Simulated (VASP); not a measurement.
# Mg3BH3O6 (P6_3/m) in VASP: electric field gradients with PBE

Aim: the electric field gradients of Mg3BH3O6 with PBE.

Everything below comes from runs of VASP 6.6.1. Logs are shortened: lines on timing, memory, paths and dates and some standing lists are left out, and cuts for length are marked.

### Step 1. Starting point

The structure is hexagonal, space group P6_3/m (No. 176). Conventional cell: a = 9.116 Å, b = 9.116 Å, c = 3.206 Å, α = 90.00°, β = 90.00°, γ = 120.00°. Mg (site symmetry m) has 6 O at 2.07 to 2.17 Å as nearest neighbours. Around B (site symmetry -6) lie 3 O at 1.40 Å. H (site symmetry m) has 1 O at 0.97 Å as nearest neighbours. O (site symmetry m) has 1 B at 1.40 Å as nearest neighbours. O (site symmetry m) is surrounded by 1 H at 0.97 Å.

The cell comes from a database or a generator and needn't be the stable form of this composition.

### Step 2. Electric field gradients, PBE

INCAR reads:

```
SYSTEM = Mg3BH3O6
PREC = Accurate
ENCUT = 520
EDIFF = 1E-8
ISMEAR = -1
SIGMA = 0.02
LREAL = Auto
LASPH = .True.
NELM = 100
ALGO = Fast
ISIF = 2
LWAVE = .False.
LCHARG = .False.
GGA = PE
LEFG = .True.
NBANDS = 67
```

KPOINTS reads:

```
Automatic mesh
0
Gamma
  3 3 7
  0 0 0
```

POSCAR reads:

```
Mg3BH3O6
1.0
    9.1163898568      0.0000000000      0.0000000000
   -4.5581949284      7.8950252068      0.0000000000
    0.0000000000      0.0000000000      3.2062090000
Mg B H O
6 2 6 12
Direct
    0.6239779900      0.6566569900      0.7500000000
    0.6566569900      0.0326790000      0.2500000000
    0.3433430100      0.9673210000      0.7500000000
    0.3760220100      0.3433430100      0.2500000000
    0.9673210000      0.6239779900      0.2500000000
    0.0326790000      0.3760220100      0.7500000000
    0.3333333333      0.6666666667      0.2500000000
    0.6666666667      0.3333333333      0.7500000000
    0.1663239900      0.1710529900      0.7500000000
    0.8289470100      0.9952710000      0.7500000000
    0.1710529900      0.0047290000      0.2500000000
    0.9952710000      0.1663239900      0.2500000000
    0.0047290000      0.8336760100      0.7500000000
    0.8336760100      0.8289470100      0.2500000000
    0.3983949900      0.8423329900      0.2500000000
    0.8423329900      0.4439380000      0.7500000000
    0.9139779900      0.2060369900      0.2500000000
    0.2060369900      0.2920590000      0.7500000000
    0.1576670100      0.5560620000      0.2500000000
    0.4439380000      0.6016050100      0.2500000000
    0.2920590000      0.0860220100      0.2500000000
    0.5560620000      0.3983949900      0.7500000000
    0.7939630100      0.7079410000      0.2500000000
    0.0860220100      0.7939630100      0.7500000000
    0.6016050100      0.1576670100      0.7500000000
    0.7079410000      0.9139779900      0.7500000000
```

Potentials or basis: VASP PAW PBE potentials, release 64 (Mg, B, H, O).

Launch:

```console
> cat potpaw_PBE.64/Mg/POTCAR potpaw_PBE.64/B/POTCAR potpaw_PBE.64/H/POTCAR potpaw_PBE.64/O/POTCAR > POTCAR
> mpirun -np 1 vasp_std > vasp.out
```

OUTCAR:

```text
SYSTEM = Mg3BH3O6
   PREC = Accurate
   ENCUT = 520
   EDIFF = 1E-8
   ISMEAR = -1
   LREAL = Auto
   LASPH = .True.
   NELM = 100
   ISIF = 2
   GGA = PE

 ion  position               nearest neighbor table
   1  0.624  0.657  0.750-  26 2.07  23 2.11  23 2.11  22 2.11  20 2.17  20 2.17   4 3.06   4 3.06

   2  0.657  0.033  0.250-  17 2.07  26 2.11  26 2.11  15 2.11  25 2.17  25 2.17   3 3.06   3 3.06

   3  0.343  0.967  0.750-  24 2.07  21 2.11  21 2.11  25 2.11  15 2.17  15 2.17   2 3.06   2 3.06

   4  0.376  0.343  0.250-  21 2.07  18 2.11  18 2.11  20 2.11  22 2.17  22 2.17   1 3.06   1 3.06

   5  0.967  0.624  0.250-  23 2.07  24 2.11  24 2.11  19 2.11  16 2.17  16 2.17   6 3.06   6 3.06

   6  0.033  0.376  0.750-  18 2.07  17 2.11  17 2.11  16 2.11  19 2.17  19 2.17   5 3.06   5 3.06

   7  0.333  0.667  0.250-  15 1.40  19 1.40  20 1.40
   8  0.667  0.333  0.750-  25 1.40  16 1.40  22 1.40
   9  0.166  0.171  0.750-  18 0.97
  10  0.829  0.995  0.750-  26 0.97
  11  0.171  0.005  0.250-  21 0.97
  12  0.995  0.166  0.250-  17 0.97
  13  0.005  0.834  0.750-  24 0.97
  14  0.834  0.829  0.250-  23 0.97
  15  0.398  0.842  0.250-   7 1.40   2 2.11   3 2.17   3 2.17
  16  0.842  0.444  0.750-   8 1.40   6 2.11   5 2.17   5 2.17
  17  0.914  0.206  0.250-  12 0.97   2 2.07   6 2.11   6 2.11
  18  0.206  0.292  0.750-   9 0.97   6 2.07   4 2.11   4 2.11
  19  0.158  0.556  0.250-   7 1.40   5 2.11   6 2.17   6 2.17
  20  0.444  0.602  0.250-   7 1.40   4 2.11   1 2.17   1 2.17
  21  0.292  0.086  0.250-  11 0.97   4 2.07   3 2.11   3 2.11
  22  0.556  0.398  0.750-   8 1.40   1 2.11   4 2.17   4 2.17
  23  0.794  0.708  0.250-  14 0.97   5 2.07   1 2.11   1 2.11
  24  0.086  0.794  0.750-  13 0.97   3 2.07   5 2.11   5 2.11
  25  0.602  0.158  0.750-   8 1.40   3 2.11   2 2.17   2 2.17
  26  0.708  0.914  0.750-  10 0.97   1 2.07   2 2.11   2 2.11

  LATTYP: Found a hexagonal cell.
 ALAT       =     9.1163898568
 C/A-ratio  =     0.3516972234

  Lattice vectors:

 A1 = (   9.1163898568,   0.0000000000,   0.0000000000)
 A2 = (  -4.5581949284,   7.8950252068,   0.0000000000)
 A3 = (   0.0000000000,   0.0000000000,   3.2062090000)

Analysis of symmetry for initial positions (statically):
=====================================================================
 Subroutine PRICEL returns:
 Original cell was already a primitive cell.

 Routine SETGRP: Setting up the symmetry group for a
 hexagonal supercell.

 Subroutine GETGRP returns: Found 12 space group operations
 (whereof  6 operations were pure point group operations)
 out of a pool of 24 trial point group operations.

The static configuration has the point symmetry S_6 .
 The point group associated with its full space group is C_6h.

Analysis of symmetry for dynamics (positions and initial velocities):
=====================================================================
 Subroutine PRICEL returns:
 Original cell was already a primitive cell.

 Routine SETGRP: Setting up the symmetry group for a
 hexagonal supercell.

 Subroutine GETGRP returns: Found 12 space group operations
 (whereof  6 operations were pure point group operations)
 out of a pool of 24 trial point group operations.

The dynamic configuration has the point symmetry S_6 .
 The point group associated with its full space group is C_6h.

 Subroutine INISYM returns: Found 12 space group operations
 (whereof  6 operations are pure point group operations),
 and found     1 'primitive' translations

----------------------------------------------------------------------------------------

                                     Primitive cell

  volume of cell :     230.7641

  direct lattice vectors                    reciprocal lattice vectors
     9.116389857  0.000000000  0.000000000     0.109692544  0.063331020  0.000000000
    -4.558194928  7.895025207  0.000000000     0.000000000  0.126662040  0.000000000
[... 127 lines left out ...]
   ISYM   =      2    0-nonsym 1-usesym 2-fastsym
   POTIM  = 0.5000    time-step for ionic-motion
   TEBEG  =    0.0;   TEEND  =   0.0 temperature during run
   PSTRESS=    0.0 pullay stress
   NELECT =      96.0000    total number of electrons
   NUPDOWN=      -1.0000    fix difference up-down
   EMIN   =  10.00;   EMAX   =-10.00  energy-range for DOS
   EFERMI =   0.00;   METHOD = LEGACY
   ISMEAR =    -1;   SIGMA  =   0.02  broadening in eV -4-tet -1-fermi 0-gaus
   EFERMI_NEDOS =   21; number of points for ismear=-14 and -15
   IALGO  =     68    algorithm
   IMIX   =      4    mixing-type and parameters
     AMIX     =   0.40;   BMIX     =  1.00
     AMIX_MAG =   1.60;   BMIX_MAG =  1.00
  volume/ion in A,a.u.               =       8.88        59.90
  Fermi-wavevector in a.u.,A,eV,Ry     =   1.222107  2.309447 20.320914  1.493545
  Thomas-Fermi vector in A             =   2.357265
   LORBIT       =      0    0 simple, 1 ext, 2 COOP (PROOUT), +10 PAW based schemes
   GGA     = PE    functional components
   LHFCALC =     F    Hartree Fock is set to
   AEXX    =    0.0000 exact exchange contribution
   IVDW    =     0    specifies the selected vdW correction
   LEPSILON=     F    determine dielectric tensor
   LRPA    =     F    only Hartree local field effects (RPA)
 non-spin polarized calculation
 RMM-DIIS sequential band-by-band and
  energy-cutoff  :      520.00
  volume of cell :      230.76
 maximum number of plane-waves:      6249
 NGX is ok and might be reduce to    70
   NGX = 33   NGY = 33   NGZ = 11

 number of electron      95.9999903 magnetization

 Free energy of the ion-electron system (eV)
  ---------------------------------------------------
  ext. energy  EPLUGINS =         0.00000000
  ---------------------------------------------------
  free energy    TOTEN  =      -157.37388619 eV

  energy without entropy =     -157.37388619  energy(sigma->0) =     -157.37388619

 E-fermi :   1.7121     XC(G=0):  -9.9394

 val. band max:        1.1474559333   @ k =   0.3333   0.0000   0.2857
 cond. band min:       4.5614561751   @ k =   0.0000   0.0000   0.0000
 fundamental gap:      3.4140002417
 Fermi energy:         1.7121447337

 k-point     1 :       0.0000    0.0000    0.0000
  band No.  band energies     occupation
      1     -17.4785      2.00000
      2     -17.0136      2.00000
      3     -17.0136      2.00000
      4     -16.8735      2.00000
      5     -16.8422      2.00000
      6     -16.4742      2.00000
[... 745 lines left out ...]
     59      11.8456      0.00000
     60      12.2535      0.00000
 [bands above 60 left out]

------------------------ aborting loop because EDIFF is reached ----------------------------------------

  FORCE on cell =-STRESS in cart. coord.  units (eV):
  Direction    XX          YY          ZZ          XY          YZ          ZX
  --------------------------------------------------------------------------------------
  -------------------------------------------------------------------------------------
  Total       -1.4131772     -1.4131772     -1.5265563      0.0000031      0.0000000      0.0000000
  in kB       -9.8115804     -9.8115804    -10.5987625      0.0000218      0.0000000      0.0000000
  external PRESSURE =     -10.0739744 kB  Pullay stress =       0.0000000 kB

 VOLUME and BASIS-vectors are now :
 -----------------------------------------------------------------------------
  energy-cutoff  :      520.00
  volume of cell :      230.76
      direct lattice vectors                 reciprocal lattice vectors
     9.116389857  0.000000000  0.000000000     0.109692544  0.063331020  0.000000000
    -4.558194928  7.895025207  0.000000000     0.000000000  0.126662040  0.000000000
     0.000000000  0.000000000  3.206209000     0.000000000  0.000000000  0.311894827

 POSITION                                       TOTAL-FORCE (eV/Angst)
 -----------------------------------------------------------------------------------
      2.69526      5.18432      2.40466         0.003453      0.005614      0.000000
      5.83738      0.25800      0.80155         0.006589     -0.000183      0.000000
     -1.27919      7.63702      2.40466        -0.006589      0.000183      0.000000
      1.86294      2.71070      0.80155        -0.003453     -0.005614     -0.000000
      5.97426      4.92632      0.80155        -0.003135      0.005798      0.000000
     -1.41607      2.96870      2.40466         0.003135     -0.005798      0.000000
[... 18 lines left out ...]
      4.76579      1.24479      2.40466         0.003809     -0.077421     -0.000000
      2.28778      7.21588      2.40466         0.010667      0.047793      0.000000
 -----------------------------------------------------------------------------------
    total drift:                                0.000001     -0.000000     -0.000000

  FREE ENERGIE OF THE ION-ELECTRON SYSTEM (eV)
  ---------------------------------------------------
  free  energy   TOTEN  =      -157.3738861898 eV

  energy  without entropy=     -157.3738861898  energy(sigma->0) =     -157.37388619

 Electric field gradients (V/A^2)
---------------------------------------------------------------------
 ion       V_xx      V_yy      V_zz      V_xy      V_xz      V_yz
---------------------------------------------------------------------
   1       6.409    -4.667    -1.742     0.461     0.000    -0.000
   2      -1.498     3.240    -1.742    -5.027    -0.000    -0.000
   3      -1.498     3.240    -1.742    -5.027     0.000     0.000
   4       6.409    -4.667    -1.742     0.461    -0.000     0.000
   5      -2.298     4.039    -1.741     4.565     0.000     0.000
   6      -2.298     4.039    -1.741     4.565    -0.000    -0.000
[... 18 lines left out ...]
  25     -68.121    60.784     7.336   -15.283    -0.000    -0.000
  26      57.681     9.512   -67.193    97.204     0.000     0.000
---------------------------------------------------------------------

 Electric field gradients after diagonalization (V/A^2)
 (convention: |V_zz| > |V_xx| > |V_yy|)
----------------------------------------------------------------------
 ion       V_xx      V_yy      V_zz     asymmetry (V_yy - V_xx)/ V_zz
----------------------------------------------------------------------
   1      -4.687    -1.742     6.428       0.458
   2      -4.686    -1.742     6.428       0.458
   3      -4.686    -1.742     6.428       0.458
   4      -4.687    -1.742     6.428       0.458
   5      -4.686    -1.741     6.428       0.458
   6      -4.686    -1.741     6.428       0.458
[... 18 lines left out ...]
  25      62.572     7.336   -69.908       0.790
  26     -67.193   -66.547   133.739       0.005
----------------------------------------------------------------------

           NMR quadrupolar parameters

 Cq : quadrupolar parameter    Cq=e*Q*V_zz/h
 eta: asymmetry parameters     (V_yy - V_xx)/ V_zz
 Q  : nuclear electric quadrupole moment in mb (millibarn)
----------------------------------------------------------------------
 ion       Cq(MHz)       eta       Q (mb)
----------------------------------------------------------------------
   1       0.016       0.458       1.000
   2       0.016       0.458       1.000
   3       0.016       0.458       1.000
   4       0.016       0.458       1.000
   5       0.016       0.458       1.000
   6       0.016       0.458       1.000
[... 18 lines left out ...]
  25      -0.169       0.790       1.000
  26       0.323       0.005       1.000
----------------------------------------------------------------------
```

Run time: 6.7 min. Hardware: 1 thread of Intel Xeon Platinum 8488C (Sapphire Rapids), shared host; peak memory 0.41 GiB.

Results:

```yaml
Free_energy: -157.3739 eV
Pressure: -1.0 GPa
Largest_force: 0.078 eV/Å
Band_gap_on_the_k_mesh: 3.41 eV, indirect (least direct gap 3.43 eV)
```

Forces on the atoms (eV/Å):
```
Mg   0.003  0.006  0.000
Mg   0.007  0.000  0.000
Mg  -0.007  0.000  0.000
Mg  -0.003 -0.006  0.000
Mg  -0.003  0.006  0.000
Mg   0.003 -0.006  0.000
B    0.000  0.000  0.000
B    0.000  0.000  0.000
H    0.015  0.051  0.000
H   -0.051 -0.012  0.000
H    0.051  0.012  0.000
H   -0.036  0.038  0.000
H    0.036 -0.038  0.000
H   -0.015 -0.051  0.000
O   -0.004  0.077  0.000
O    0.065  0.042  0.000
O    0.047  0.015  0.000
O    0.036 -0.033  0.000
O   -0.065 -0.042  0.000
O    0.069 -0.035  0.000
O   -0.011 -0.048  0.000
O   -0.069  0.035  0.000
O   -0.036  0.033  0.000
O   -0.047 -0.015  0.000
O    0.004 -0.077  0.000
O    0.011  0.048  0.000
```

Electric field gradients, principal values (V/Å²):
| atom | Vxx | Vyy | Vzz |
| --- | --- | --- | --- |
| 1 Mg | -1.742 | -4.687 | 6.428 |
| 2 Mg | -1.742 | -4.686 | 6.428 |
| 3 Mg | -1.742 | -4.686 | 6.428 |
| 4 Mg | -1.742 | -4.687 | 6.428 |
| 5 Mg | -1.741 | -4.686 | 6.428 |
| 6 Mg | -1.741 | -4.686 | 6.428 |
| 7 B | -16.854 | -16.855 | 33.709 |
| 8 B | -16.854 | -16.855 | 33.709 |
| 9 H | -21.238 | -21.294 | 42.531 |
| 10 H | -21.238 | -21.294 | 42.531 |
| 11 H | -21.238 | -21.294 | 42.531 |
| 12 H | -21.239 | -21.292 | 42.531 |
| 13 H | -21.239 | -21.292 | 42.531 |
| 14 H | -21.238 | -21.294 | 42.531 |
| 15 O | 7.336 | 62.572 | -69.908 |
| 16 O | 7.336 | 62.572 | -69.908 |
| 17 O | -66.546 | -67.192 | 133.739 |
| 18 O | -66.546 | -67.192 | 133.739 |
| 19 O | 7.336 | 62.572 | -69.908 |
| 20 O | 7.336 | 62.572 | -69.908 |
| 21 O | -66.547 | -67.193 | 133.739 |
| 22 O | 7.336 | 62.572 | -69.908 |
| 23 O | -66.546 | -67.192 | 133.739 |
| 24 O | -66.546 | -67.192 | 133.739 |
| 25 O | 7.336 | 62.572 | -69.908 |
| 26 O | -66.547 | -67.193 | 133.739 |

Caveat: an odd mesh through Γ misses points on the zone boundary, where band edges often lie.
